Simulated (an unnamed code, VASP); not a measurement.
# Te2Au in two plane-wave programs

Wanted: the spread between two codes on one cell, functional and k mesh.

Calculated with the unnamed code; plane waves, with VASP 6.6.1 beside it; band structure at PBEsol, spin-orbit coupling, single point at PBEsol and single point at PBEsol, spin-orbit coupling.

## (1) The structure

The structure is monoclinic, space group C2/m (No. 12). Conventional cell: a = 7.195 Å, b = 4.415 Å, c = 5.070 Å, α = 90.00°, β = 90.04°, γ = 90.00°. Te has 3 Au at 2.67 to 2.98 Å nearest. Nearest to Au lie 6 Te at 2.67 to 2.98 Å. Farther neighbours and most contacts between anions are not listed.

Structure file:

```xyz
3
Lattice="3.5974 -2.2073 0.0000 3.5974 2.2073 0.0000 -0.0034 0.0000 5.0703" Properties=species:S:1:pos:R:3 pbc="T T T"
Te    4.9587    0.0000    1.4619
Te    2.2326    0.0000    3.6084
Au    0.0000    0.0000    0.0000
```

## (2) VASP: band structure, PBEsol, spin-orbit coupling

Levels along a path test the potential and the projectors away from the mesh points.

Lines of VASP's logs that name or quote its potential files are left out.

Input file INCAR:

```
SYSTEM = Te2Au
PREC = Accurate
ENCUT = 400
EDIFF = 1E-06
NELM = 100
ISMEAR = -1
SIGMA = 0.05
LREAL = .FALSE.
ALGO = Normal
GGA = PS
LNONCOLLINEAR = .TRUE.
MAGMOM = 0 0 0 0 0 0 0 0 0
NBANDS = 34
GGA_COMPAT = .FALSE.
LASPH = .TRUE.
LSORBIT = .TRUE.
LMAXMIX = 4
LORBIT = 11
LWAVE = .FALSE.
LCHARG = .FALSE.
KPAR = 4
```

Input file POSCAR:

```
Te2Au
1.0
    3.5973500000     -2.2073000000      0.0000000000
    3.5973500000      2.2073000000      0.0000000000
   -0.0033627501      0.0000000000      5.0702988849
Te Au
2 1
Direct
    0.6893500000      0.6893500000      0.2883300000
    0.3106500000      0.3106500000      0.7116700000
    0.0000000000      0.0000000000      0.0000000000
```

Input file KPOINTS:

```
Automatic mesh
0
Gamma
7 7 5
0 0 0
```

Input file KPOINTS_OPT:

```
Line mode
16
Line-mode
Reciprocal
  0.00000000   0.00000000   0.00000000 GAMMA
  0.49995845   0.49995845  -0.91170737 Y

  0.49995845   0.49995845  -0.91170737 Y
  0.08612977   0.08612977  -1.32256054 F

  0.08612977   0.08612977  -1.32256054 F
  0.50000000   0.50000000  -0.50000000 L

  0.50000000   0.50000000  -0.50000000 L
  0.65596520   0.34403480  -0.50000000 I

  0.34403480  -0.34403480   0.50000000 I1
  0.00000000   0.00000000   0.50000000 Z

  0.00000000   0.00000000   0.50000000 Z
  0.91378714   0.91378714   0.49914581 H

  0.91378714   0.91378714   0.49914581 H
  0.91387023   0.91387023   0.32256054 F1

  0.08621286  -0.91378714  -0.49914581 H1
  0.50004155  -0.49995845  -0.08829263 Y1

  0.50004155  -0.49995845  -0.08829263 Y1
  0.50000000  -0.50000000   0.00000000 X

  0.50000000  -0.50000000   0.00000000 X
  0.00000000   0.00000000   0.00000000 GAMMA

  0.00000000   0.00000000   0.00000000 GAMMA
  0.50000000   0.00000000  -0.50000000 N

  0.50000000   0.00000000   0.00000000 M
  0.00000000   0.00000000   0.00000000 GAMMA
```

Potentials, in the order of the species: Te and Au (PBE family, release 64).

On the command line:

```sh
$ mpirun -np 4 vasp_ncl
```

Numbers of over 12 decimals in the logs are rounded to 6 here.

Output:

```text
[banner, memory and clock lines left out]
running    4 mpi-ranks, on    1 nodes
 distrk:  each k-point on    1 cores,    4 groups
 distr:  one band on    1 cores,    1 groups

 POSCAR found type information on POSCAR TeAu
 POSCAR found :  2 types and       3 ions
|                                                                             |
|               ----> ADVICE to this user running VASP <----                  |
|                                                                             |
|     You enforced a specific xc type in the INCAR file but a different       |
|     [... a line on the potential file left out ...]
|     I HOPE YOU KNOW WHAT YOU ARE DOING!                                     |
|                                                                             |

 LDA part: xc-table for (Slater+PW92), standard interpolation
 POSCAR, INCAR and KPOINTS ok, starting setup
 FFT: planning ... GRIDC
 FFT: planning ... GRID_SOFT
 FFT: planning ... GRID
 WAVECAR not read
 entering main loop
       N       E                     dE             d eps       ncg     rms          rms(c)
DAV:   1     0.999631192698E+02    0.99963E+02   -0.81348E+03  4920   0.934E+02
DAV:   2    -0.673454863758E+01   -0.10670E+03   -0.10064E+03  5844   0.194E+02
DAV:   3    -0.122661024211E+02   -0.55316E+01   -0.54261E+01  5866   0.424E+01
DAV:   4    -0.123549221351E+02   -0.88820E-01   -0.88698E-01  5858   0.602E+00
DAV:   5    -0.123567973242E+02   -0.18752E-02   -0.18749E-02  5876   0.861E-01    0.140E+01
DAV:   6    -0.117795795283E+02    0.57722E+00   -0.35216E+00  5094   0.208E+01    0.110E+01
DAV:   7    -0.117147195821E+02    0.64860E-01   -0.37369E-01  5080   0.651E+00    0.505E+00
DAV:   8    -0.117079620442E+02    0.67575E-02   -0.61550E-02  5204   0.190E+00    0.212E+00
DAV:   9    -0.117039208185E+02    0.40412E-02   -0.12644E-02  5422   0.115E+00    0.753E-01
DAV:  10    -0.117034168971E+02    0.50392E-03   -0.21613E-03  5528   0.420E-01    0.301E-01
DAV:  11    -0.117033678383E+02    0.49059E-04   -0.36657E-04  5308   0.115E-01    0.698E-02
DAV:  12    -0.117033623310E+02    0.55073E-05   -0.44044E-05  5620   0.573E-02    0.415E-02
DAV:  13    -0.117033615022E+02    0.82875E-06   -0.77742E-06  5560   0.223E-02
   1 F= -.11703362E+02 E0= -.11697413E+02  d E =-.118980E-01  mag=    -0.0000    -0.0000    -0.0000
 Start KPOINTS_OPT (optional k-point list driver)
k-point batch [1-72\192]
       N       E                     dE             ncg
DAV:   1     0.112875433386E+05   -0.20240E+05     4904
DAV:   2     0.359320240515E+04   -0.76943E+04     5784
DAV:   3     0.321336065008E+04   -0.37984E+03     5790
DAV:   4     0.320691379292E+04   -0.64469E+01     6058
DAV:   5     0.320680425941E+04   -0.10953E+00     5796
DAV:   6     0.320679998014E+04   -0.42793E-02     6152
DAV:   7     0.320679984828E+04   -0.13186E-03     5602
DAV:   8     0.320679984195E+04   -0.63338E-05     4208
DAV:   9     0.320679984157E+04   -0.38158E-06     3596
[...]
k-point batch [145-192\192]
       N       E                     dE             ncg
DAV:   1     0.207595860185E+05   -0.61208E+04     3272
DAV:   2     0.156007200029E+05   -0.51589E+04     3986
DAV:   3     0.153459218927E+05   -0.25480E+03     3892
DAV:   4     0.153418570035E+05   -0.40649E+01     3900
DAV:   5     0.153417820971E+05   -0.74906E-01     3780
DAV:   6     0.153417790776E+05   -0.30194E-02     3966
DAV:   7     0.153417790116E+05   -0.65995E-04     3736
DAV:   8     0.153417790086E+05   -0.30582E-05     2540
DAV:   9     0.153417790084E+05   -0.21243E-06     2164
```

From OUTCAR (step 2):

```text
ion  position               nearest neighbor table
   1  0.689  0.689  0.288-   3 2.67   3 2.98   3 2.98   2 3.20   2 3.20   2 3.47
   2  0.311  0.311  0.712-   3 2.67   3 2.98   3 2.98   1 3.20   1 3.20   1 3.47
   3  0.000  0.000  0.000-   1 2.67   2 2.67   1 2.98   1 2.98   2 2.98   2 2.98

  LATTYP: Found a base centered monoclinic cell.
 ALAT       =     7.1947000000
 B/A-ratio  =     0.6135905597
 C/A-ratio  =     0.7047270908
 COS(beta)  =    -0.0006632251

 Subroutine GETGRP returns: Found  4 space group operations
 (whereof  4 operations were pure point group operations)

The static configuration has the point symmetry C_2h.

 Found     72 irreducible k-points:

   k-points           NKPTS =     72   k-points in BZ     NKDIM =     72   number of bands    NBANDS=     34

   dimension x,y,z NGX =    28 NGY =   28 NGZ =   36
   dimension x,y,z NGXF=    56 NGYF=   56 NGZF=   72

   ENCUT  =  400.0 eV  29.40 Ry    5.42 a.u.   6.88  6.88  8.27*2*pi/ulx,y,z

   NELECT =      23.0000    total number of electrons

 k-points in reciprocal lattice and weights: Automatic mesh
   0.00000000  0.00000000  0.00000000       0.004
   0.14285714 -0.00000000  0.00000000       0.016
   0.28571429  0.00000000  0.00000000       0.016
   0.42857143 -0.00000000  0.00000000       0.016
   0.14285714  0.14285714  0.00000000       0.008
   0.28571429  0.14285714  0.00000000       0.016
   0.42857143  0.14285714  0.00000000       0.016
  -0.42857143  0.14285714  0.00000000       0.016
  -0.28571429  0.14285714  0.00000000       0.016
[...]
-0.14285714 -0.28571429  0.40000000       0.016
  -0.14285714 -0.14285714  0.40000000       0.008

 average (electrostatic) potential at core
       1 -87.5796       2 -87.5796       3 -66.7136

 E-fermi :   7.1861

 k-point     1 :       0.0000    0.0000    0.0000
  band No.  band energies     occupation
    ...
     16       3.9015      1.00000
     17       5.9497      1.00000
     18       5.9497      1.00000
     19       6.1833      1.00000
     20       6.1833      1.00000
     21       7.2378      0.26227
     22       7.2378      0.26227
     23       7.2385      0.25980
     24       7.2385      0.25980
     25       8.1317      0.00000
    ...

 k-point     2 :       0.1429   -0.0000    0.0000
  band No.  band energies     occupation
    ...
     18       4.9260      1.00000
     19       5.5900      1.00000
     20       5.5900      1.00000
     21       6.3099      1.00000
     22       6.3099      1.00000
     23       7.9242      0.00000
     24       7.9242      0.00000
     25       8.6598      0.00000
     26       8.6598      0.00000
     27      10.3302      0.00000
    ...

 k-point     3 :       0.2857    0.0000    0.0000
  band No.  band energies     occupation
    ...
     18       4.3396      1.00000
     19       4.6463      1.00000
     20       4.6463      1.00000
     21       5.3027      1.00000
     22       5.3027      1.00000
     23       7.6612      0.00007
     24       7.6612      0.00007
     25       8.6014      0.00000
     26       8.6014      0.00000
     27      10.9279      0.00000
    ...

  Total       -0.5097762     -2.2348758     -0.9414329      0.0000000      0.0000000     -0.4767585
  in kB      -10.1433760    -44.4688974    -18.7323528      0.0000000      0.0000000     -9.4863998
  external PRESSURE =     -24.4482087 kB  Pullay stress =       0.0000000 kB

  energy-cutoff  :      400.00
  volume of cell :       80.52
      direct lattice vectors                 reciprocal lattice vectors
     3.597350000 -2.207300000  0.000000000     0.138991202 -0.226521089  0.000092182
     3.597350000  2.207300000  0.000000000     0.138991202  0.226521089  0.000092182
    -0.003362750  0.000000000  5.070298885     0.000000000  0.000000000  0.197227032

 POSITION                                       TOTAL-FORCE (eV/Angst)
 -----------------------------------------------------------------------------------
      4.95870      0.00000      1.46192        -0.111358      0.000000      0.025651
      2.23264      0.00000      3.60838         0.111358      0.000000     -0.025651
      0.00000      0.00000      0.00000         0.000000     -0.000000      0.000000
 -----------------------------------------------------------------------------------
    total drift:                               -0.000000      0.000000     -0.000000

  FREE ENERGIE OF THE ION-ELECTRON SYSTEM (eV)
  ---------------------------------------------------
  free  energy   TOTEN  =       -11.7033615022 eV

  energy  without entropy=      -11.6914635261  energy(sigma->0) =      -11.69741251

 Spin-Orbit-Coupling matrix elements
 Ion:    1  E_soc:     -0.2266025
 Ion:    2  E_soc:     -0.2266025
 Ion:    3  E_soc:     -0.5764575

 total charge
# of ion       s       p       d       tot
------------------------------------------
    1        1.419   1.799   0.054   3.272
    2        1.419   1.799   0.054   3.272
    3        0.613   0.385   8.670   9.667
--------------------------------------------------
tot          3.451   3.982   8.777  16.210

 magnetization (x)
# of ion       s       p       d       tot
------------------------------------------
    1        0.000   0.000   0.000   0.000
    2        0.000   0.000   0.000   0.000
    3        0.000   0.000   0.000   0.000
--------------------------------------------------
tot          0.000   0.000   0.000   0.000

 magnetization (y)
# of ion       s       p       d       tot
------------------------------------------
    1       -0.000  -0.000  -0.000  -0.000
    2       -0.000  -0.000  -0.000  -0.000
    3        0.000   0.000   0.000   0.000
--------------------------------------------------
tot          0.000  -0.000   0.000  -0.000

 magnetization (z)
# of ion       s       p       d       tot
------------------------------------------
    1        0.000   0.000   0.000   0.000
    2        0.000   0.000   0.000   0.000
    3        0.000   0.000   0.000   0.000
--------------------------------------------------
tot          0.000   0.000   0.000   0.000

[... 3 further parts left out ...]
```

This run has no spin polarisation. Its electron count is odd, so without a moment it is a metal by construction. The path was typed for another setting of this lattice: F, F1, H, H1, X, Y and Y1 lie outside the first zone, so these labels don't mark the standard points and true extrema may be missed. At this level the cell is under a tension of 2.4 GPa, so at these settings it is away from equilibrium.

(Continued in part 2 of 2.)

[Lines on the potential files, build, host, timing and source positions are cut from VASP's logs without a mark.]

[Logs are printed without paths, hosts, clocks, repeated set-up lines and the standing remarks that a program may print on its own settings, such as how far it seeks lower states.]

[Hosts, paths, dates, database ids (printed as entryN), source tags and the programs' standing remarks are cut or masked in the printed files.]
